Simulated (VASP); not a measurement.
# Mg (Im-3m) in VASP: further runs

One crystal, Mg, is run at these levels: LDA; tasks: single point, relaxation of cell and atoms.

Program: VASP 6.6.1. These are calculated values, not measurements. Logs are shortened: lines on timing, memory, paths and dates and some standing lists are left out, and cuts for length are marked.

### 1 The cell of the first run

Symmetry: Im-3m, No. 229, cubic system. Conventional cell: a = 3.508 Å, b = 3.508 Å, c = 3.508 Å, α = 90.00°, β = 90.00°, γ = 90.00°. Mg (site symmetry m-3m) has 8 Mg at 3.04 Å as nearest neighbours.

This isn't the form of Mg at room conditions, which is hcp.

### 2 Single point, LDA (relaxed under DFT LDA, scalar-relativistic, plane waves, PAW)

INCAR reads:

```
PREC     = Accurate       # precision mode
ENCUT    = 520            # plane-wave cutoff, eV
EDIFF    = 1E-7           # SCF threshold, eV
ISMEAR   = 1              # smearing method
SIGMA    = 0.15           # smearing width, eV
LREAL    = F              # projectors in reciprocal space
LASPH    = T              # aspherical terms in the spheres
NELM     = 60             # most SCF steps
ALGO     = Normal         # electronic algorithm
ISIF     = 2              # what is computed and relaxed
LWAVE    = F              # write WAVECAR
LCHARG   = F              # write CHGCAR
NBANDS   = 7              # bands
```

KPOINTS reads:

```
regular mesh
0
Gamma
  16 16 16
```

POSCAR reads:

```
Mg
1.0
   -1.7542245431      1.7542245431      1.7542245431
    1.7542245431     -1.7542245431      1.7542245431
    1.7542245431      1.7542245431     -1.7542245431
Mg
1
Direct
    0.0000000000      0.0000000000      0.0000000000
```

Potentials or basis: VASP PAW LDA potentials, release 64 (Mg).

Launch:

```
> cat potpaw_LDA.64/Mg/POTCAR > POTCAR
> mpirun -np 1 vasp_std > vasp.out
```

OUTCAR:

```text
PREC = Accurate
   ENCUT = 520
   EDIFF = 1E-7
   ISMEAR = 1
   LREAL = F
   LASPH = T
   NELM = 60
   ISIF = 2

 ion  position               nearest neighbor table
   1  0.000  0.000  0.000-

  LATTYP: Found a body centered cubic cell.
 ALAT       =     3.5084490862

  Lattice vectors:

 A1 = (  -1.7542245431,   1.7542245431,   1.7542245431)
 A2 = (   1.7542245431,  -1.7542245431,   1.7542245431)
 A3 = (   1.7542245431,   1.7542245431,  -1.7542245431)

Analysis of symmetry for initial positions (statically):
=====================================================================
 Subroutine PRICEL returns:
 Original cell was already a primitive cell.

 Routine SETGRP: Setting up the symmetry group for a
 body centered cubic supercell.

 Subroutine GETGRP returns: Found 48 space group operations
 (whereof 48 operations were pure point group operations)
 out of a pool of 48 trial point group operations.

The static configuration has the point symmetry O_h .

Analysis of symmetry for dynamics (positions and initial velocities):
=====================================================================
 Subroutine PRICEL returns:
 Original cell was already a primitive cell.

 Routine SETGRP: Setting up the symmetry group for a
 body centered cubic supercell.

 Subroutine GETGRP returns: Found 48 space group operations
 (whereof 48 operations were pure point group operations)
 out of a pool of 48 trial point group operations.

The dynamic configuration has the point symmetry O_h .

 Subroutine INISYM returns: Found 48 space group operations
 (whereof 48 operations are pure point group operations),
 and found     1 'primitive' translations

----------------------------------------------------------------------------------------

                                     Primitive cell

  volume of cell :      21.5931

  direct lattice vectors                    reciprocal lattice vectors
    -1.754224543  1.754224543  1.754224543     0.000000000  0.285026225  0.285026225
     1.754224543 -1.754224543  1.754224543     0.285026225  0.000000000  0.285026225
     1.754224543  1.754224543 -1.754224543     0.285026225  0.285026225  0.000000000

  length of vectors
     3.038406037  3.038406037  3.038406037     0.403087954  0.403087954  0.403087954

  position of ions in fractional coordinates (direct lattice)
     0.000000000  0.000000000  0.000000000

  ion indices of the primitive-cell ions
   primitive index   ion index
                 1           1

----------------------------------------------------------------------------------------

 KPOINTS: regular mesh

Automatic generation of k-mesh.
 Grid dimensions read from file:
 generate k-points for:   16   16   16

 Generating k-lattice:

  Cartesian coordinates                     Fractional coordinates (reciprocal lattice)
     0.000000000  0.017814139  0.017814139     0.062500000  0.000000000  0.000000000
     0.017814139  0.000000000  0.017814139     0.000000000  0.062500000  0.000000000
     0.017814139  0.017814139  0.000000000     0.000000000  0.000000000  0.062500000

  Length of vectors
     0.025192997  0.025192997  0.025192997

  Shift w.r.t. Gamma in fractional coordinates (k-lattice)
     0.000000000  0.000000000  0.000000000

 Subroutine IBZKPT returns following result:
 ===========================================

 Found    145 irreducible k-points:

 Following reciprocal coordinates:
            Coordinates               Weight
  0.000000  0.000000  0.000000      1.000000
  0.062500  0.000000  0.000000     12.000000
  0.125000  0.000000  0.000000     12.000000
  0.187500  0.000000  0.000000     12.000000
  0.250000  0.000000  0.000000     12.000000
  0.312500  0.000000  0.000000     12.000000
[... 16 lines left out ...]
  0.187500  0.187500  0.000000     24.000000
  0.250000  0.187500 -0.000000     48.000000
 [... further k-points ...]
   k-points           NKPTS =    145   k-points in BZ     NKDIM =    145   number of bands    NBANDS=      7
   number of dos      NEDOS =    301   number of ions     NIONS =      1
   total plane-waves  NPLWV =  13824
   dimension x,y,z NGX =    24 NGY =   24 NGZ =   24
   dimension x,y,z NGXF=    48 NGYF=   48 NGZF=   48
   ions per type =               1
   NGX,Y,Z   is equivalent  to a cutoff of  13.13, 13.13, 13.13 a.u.
   NGXF,Y,Z  is equivalent  to a cutoff of  26.26, 26.26, 26.26 a.u.
 SYSTEM =  unknown system
   PREC   = accura    normal or accurate (medium, high low for compatibility)
   ISTART =      0    job   : 0-new  1-cont  2-samecut
   ICHARG =      2    charge: 1-file 2-atom 10-const
   ISPIN  =      1    spin polarized calculation?
   LNONCOLLINEAR =      F non collinear calculations
   LSORBIT =      F    spin-orbit coupling
   LASPH  =      T    aspherical Exc in radial PAW
   ENCUT  =  520.0 eV  38.22 Ry    6.18 a.u.   5.65  5.65  5.65*2*pi/ulx,y,z
   NELM   =     60;   NELMIN=  2; NELMDL= -5     # of ELM steps
   EDIFF  = 0.1E-06   stopping-criterion for ELM
   LREAL  =      F    real-space projection
   EDIFFG = 0.1E-05   stopping-criterion for IOM
   NSW    =      0    number of steps for IOM
   IBRION =     -1    ionic relax: 0-MD 1-quasi-New 2-CG
   NFREE  =      0    steps in history (QN), initial steepest desc. (CG)
   ISIF   =      2    stress and relaxation
   ISYM   =      2    0-nonsym 1-usesym 2-fastsym
   POTIM  = 0.5000    time-step for ionic-motion
   TEBEG  =    0.0;   TEEND  =   0.0 temperature during run
   PSTRESS=    0.0 pullay stress
   NELECT =       2.0000    total number of electrons
   NUPDOWN=      -1.0000    fix difference up-down
   EMIN   =  10.00;   EMAX   =-10.00  energy-range for DOS
   EFERMI =   0.00;   METHOD = LEGACY
   ISMEAR =     1;   SIGMA  =   0.15  broadening in eV -4-tet -1-fermi 0-gaus
   EFERMI_NEDOS =   21; number of points for ismear=-14 and -15
   IALGO  =     38    algorithm
   IMIX   =      4    mixing-type and parameters
     AMIX     =   0.40;   BMIX     =  1.00
     AMIX_MAG =   1.60;   BMIX_MAG =  1.00
  volume/ion in A,a.u.               =      21.59       145.72
  Fermi-wavevector in a.u.,A,eV,Ry     =   0.740707  1.399733  7.464789  0.548647
  Thomas-Fermi vector in A             =   1.835173
   LORBIT       =      0    0 simple, 1 ext, 2 COOP (PROOUT), +10 PAW based schemes
   GGA     = CA    functional components
   LHFCALC =     F    Hartree Fock is set to
   AEXX    =    0.0000 exact exchange contribution
   IVDW    =     0    specifies the selected vdW correction
   LEPSILON=     F    determine dielectric tensor
   LRPA    =     F    only Hartree local field effects (RPA)
 non-spin polarized calculation
 Methfessel and Paxton  Order N= 1 SIGMA  =   0.15
  energy-cutoff  :      520.00
  volume of cell :       21.59
 maximum number of plane-waves:       603
   NGX = 11   NGY = 11   NGZ = 11

 number of electron       2.0000000 magnetization

 Free energy of the ion-electron system (eV)
  ---------------------------------------------------
  ext. energy  EPLUGINS =         0.00000000
  ---------------------------------------------------
  free energy    TOTEN  =        -1.78052596 eV

  energy without entropy =       -1.78057874  energy(sigma->0) =       -1.78054355

 E-fermi :   2.8293     XC(G=0):  -8.8829

 val. band max:        2.8268333257   @ k =  -0.4375  -0.4375   0.1875
 cond. band min:       2.8726984059   @ k =  -0.4375  -0.4375   0.1250
 fundamental gap:      0.0458650801
 Fermi energy:         2.8293066701

 k-point     1 :       0.0000    0.0000    0.0000
  band No.  band energies     occupation
      1      -4.3888      2.00000
      2      16.1486      0.00000
      3      16.1486      0.00000
      4      16.1486      0.00000
      5      18.3075      0.00000
      6      18.3075      0.00000
      7      18.4683      0.00000

 k-point     2 :       0.0625    0.0000    0.0000
  band No.  band energies     occupation
      1      -4.2931      2.00000
      2      15.0663      0.00000
      3      15.6818      0.00000
      4      15.7121      0.00000
      5      17.3624      0.00000
      6      17.5405      0.00000
      7      18.6385      0.00000

 k-point     3 :       0.1250    0.0000    0.0000
  band No.  band energies     occupation
      1      -4.0067      2.00000
      2      12.9392      0.00000
      3      14.7806      0.00000
      4      14.9427      0.00000
      5      16.3352      0.00000
      6      17.0166      0.00000
      7      18.9035      0.00000

 k-point     4 :       0.1875    0.0000    0.0000
  band No.  band energies     occupation
      1      -3.5313      2.00000
      2      10.7317      0.00000
      3      13.8770      0.00000
      4      14.2098      0.00000
      5      15.4413      0.00000
      6      16.4786      0.00000
      7      19.3741      0.00000

 k-point     5 :       0.2500    0.0000    0.0000
  band No.  band energies     occupation
      1      -2.8700      2.00000
      2       8.6182      0.00000
      3      13.0942      0.00000
      4      13.5907      0.00000
      5      14.7050      0.00000
      6      15.9299      0.00000
      7      20.0363      0.00000
[... 161 lines left out ...]
 k-point    22 :       0.4375    0.1250    0.0000
  band No.  band energies     occupation
      1       1.5244      2.00000
      2       2.1528      2.00000
      3       8.9090      0.00000
      4      11.8712      0.00000
      5      14.7645      0.00000
      6      17.4876      0.00000
      7      20.9870      0.00000

 k-point    23 :       0.1875    0.1875    0.0000
  band No.  band energies     occupation
      1      -1.8408      2.00000
      2       7.7896      0.00000
      3       8.6490      0.00000
      4      12.5200      0.00000
      5      16.2629      0.00000
      6      17.2290      0.00000
      7      20.7240      0.00000

 k-point    24 :       0.2500    0.1875   -0.0000
  band No.  band energies     occupation
      1      -0.9161      2.00000
      2       6.1919      0.00000
      3       7.8427      0.00000
      4      12.0450      0.00000
      5      16.1237      0.00000
      6      17.6826      0.00000
      7      20.4243      0.00000

 [... further k-points ...]

------------------------ aborting loop because EDIFF is reached ----------------------------------------

  FORCE on cell =-STRESS in cart. coord.  units (eV):
  Direction    XX          YY          ZZ          XY          YZ          ZX
  --------------------------------------------------------------------------------------
  -------------------------------------------------------------------------------------
  Total       -0.0451424     -0.0451424     -0.0451424      0.0000000      0.0000000     -0.0000000
  in kB       -3.3494945     -3.3494945     -3.3494945      0.0000000      0.0000000     -0.0000000
  external PRESSURE =      -3.3494945 kB  Pullay stress =       0.0000000 kB

 VOLUME and BASIS-vectors are now :
 -----------------------------------------------------------------------------
  energy-cutoff  :      520.00
  volume of cell :       21.59
      direct lattice vectors                 reciprocal lattice vectors
    -1.754224543  1.754224543  1.754224543     0.000000000  0.285026225  0.285026225
     1.754224543 -1.754224543  1.754224543     0.285026225  0.000000000  0.285026225
     1.754224543  1.754224543 -1.754224543     0.285026225  0.285026225  0.000000000

 POSITION                                       TOTAL-FORCE (eV/Angst)
 -----------------------------------------------------------------------------------
      0.00000      0.00000      0.00000         0.000000      0.000000     -0.000000
 -----------------------------------------------------------------------------------
    total drift:                                0.000000      0.000000      0.000000

  FREE ENERGIE OF THE ION-ELECTRON SYSTEM (eV)
  ---------------------------------------------------
  free  energy   TOTEN  =        -1.7805259615 eV

  energy  without entropy=       -1.7805787366  energy(sigma->0) =       -1.78054355
```

It took 17 s on 1 thread of Intel Xeon Platinum 8259CL at 2.50GHz (Skylake/Cascade Lake), shared host; peak memory 0.14 GiB.

Results:

```yaml
Free_energy: -1.7805 eV
Pressure: -0.3 GPa
Band_gap_on_the_k_mesh: none (metal or under the smearing width)
```

### 3 Relaxation of cell and atoms, LDA (relaxed under DFT LDA, scalar-relativistic, plane waves, PAW)

INCAR reads:

```
  ALGO = Normal
  EDIFF = 1E-6
  EDIFFG = -0.001
  ENCUT = 600
  GGA = CA
  IBRION = 2
  ISIF = 3
  ISMEAR = 1
  LASPH = T
  LCHARG = F
  LREAL = F
  LWAVE = F
  NELM = 60
  NSW = 80
  PREC = Accurate
  SIGMA = 0.15
```

KPOINTS reads:

```
k-points
0
Gamma
  16 16 16
```

POSCAR reads:

```
Mg
1.0
   -1.7782484338      1.7782484338      1.7782484338
    1.7782484338     -1.7782484338      1.7782484338
    1.7782484338      1.7782484338     -1.7782484338
Mg
1
Direct
    0.0000000000      0.0000000000      0.0000000000
```

Potentials or basis: VASP PAW LDA potentials, release 64 (Mg).

Launch:

```
> cat potpaw_LDA.64/Mg/POTCAR > POTCAR
> mpirun -np 1 vasp_std > vasp.out
```

OUTCAR:

```text
EDIFF = 1E-6
   EDIFFG = -0.001
   ENCUT = 600
   GGA = CA
   IBRION = 2
   ISIF = 3
   ISMEAR = 1
   LASPH = T
   LREAL = F
   NELM = 60
   NSW = 80
   PREC = Accurate

 ion  position               nearest neighbor table
   1  0.000  0.000  0.000-

  LATTYP: Found a body centered cubic cell.
 ALAT       =     3.5564968676

  Lattice vectors:

 A1 = (  -1.7782484338,   1.7782484338,   1.7782484338)
 A2 = (   1.7782484338,  -1.7782484338,   1.7782484338)
 A3 = (   1.7782484338,   1.7782484338,  -1.7782484338)

Analysis of symmetry for initial positions (statically):
=====================================================================
 Subroutine PRICEL returns:
 Original cell was already a primitive cell.

 Routine SETGRP: Setting up the symmetry group for a
[... 319 lines left out ...]

 E-fermi :   2.8769     XC(G=0):  -8.9119

 val. band max:        2.8690819025   @ k =  -0.4375  -0.4375   0.1875
 cond. band min:       2.9264274751   @ k =  -0.4375  -0.4375   0.1250
 fundamental gap:      0.0573455726
 Fermi energy:         2.8769144912

 k-point     1 :       0.0000    0.0000    0.0000
  band No.  band energies     occupation
      1      -4.3798      2.00000
      2      16.2559      0.00000
      3      16.2559      0.00000
      4      16.2559      0.00000
      5      18.4249      0.00000
[... 177 lines left out ...]
 k-point    24 :       0.2500    0.1875    0.0000
  band No.  band energies     occupation
      1      -0.8878      2.00000
      2       6.2545      0.00000
      3       7.9222      0.00000
      4      12.1521      0.00000
      5      16.2392      0.00000

 [... further k-points ...]

------------------------ aborting loop because EDIFF is reached ----------------------------------------

  FORCE on cell =-STRESS in cart. coord.  units (eV):
  Direction    XX          YY          ZZ          XY          YZ          ZX
  --------------------------------------------------------------------------------------
  -------------------------------------------------------------------------------------
  Total        0.0009489      0.0009489      0.0009489      0.0000000      0.0000000     -0.0000000
  in kB        0.0710264      0.0710264      0.0710264      0.0000000      0.0000000     -0.0000000
  external PRESSURE =       0.0710264 kB  Pullay stress =       0.0000000 kB
[... 16 lines left out ...]
  FREE ENERGIE OF THE ION-ELECTRON SYSTEM (eV)
  ---------------------------------------------------
  free  energy   TOTEN  =        -1.7807921398 eV

  energy  without entropy=       -1.7808632119  energy(sigma->0) =       -1.78081583

 reached required accuracy - stopping structural energy minimisation
```

It took 57 s on 1 thread of Intel Xeon Platinum 8259CL at 2.50GHz (Skylake/Cascade Lake), shared host; peak memory 0.16 GiB.

What came out:

```yaml
Free_energy: -1.7808 eV
Relaxed_volume: 21.40 Å³/atom
Relaxed_cell: a = 3.030 Å, b = 3.030 Å, c = 3.030 Å, α = 109.47°, β = 109.47°, γ = 109.47°
Space_group_after_relaxing_to_0.05_Å: Im-3m (No. 229)
Energy_gained_by_relaxing: 6.2 meV/atom
Ionic_steps: 5
Pressure_after_relaxing: 0.0 GPa
Band_gap_on_the_k_mesh: none (metal or under the smearing width)
```

The path:
```csv
step,energy change (eV),largest force (eV/Å),pressure (GPa),volume (Å³)
1,0.0000,0.0000,-1.76,22.49
2,-0.0058,0.0000,-0.52,21.70
3,-0.0062,0.0000,-0.01,21.41
4,-0.0062,0.0000,0.03,21.39
5,-0.0062,0.0000,0.01,21.40
```

Final structure:
```
Mg
1.0
    -1.74911    1.74911    1.74911
     1.74911   -1.74911    1.74911
     1.74911    1.74911   -1.74911
Mg
1
Direct
  0.00000 0.00000 0.00000
```

Levels at points of the mesh, in eV from the Fermi level:
```tsv
k point	band 1	band 2	band 3	band 4
(0.00, 0.00, 0.00)	-7.26	13.38	13.38	13.38
(0.50, 0.00, 0.00)	-1.58	-0.95	8.86	9.72
(0.50, 0.50, 0.50)	4.01	4.01	4.01	4.07
```
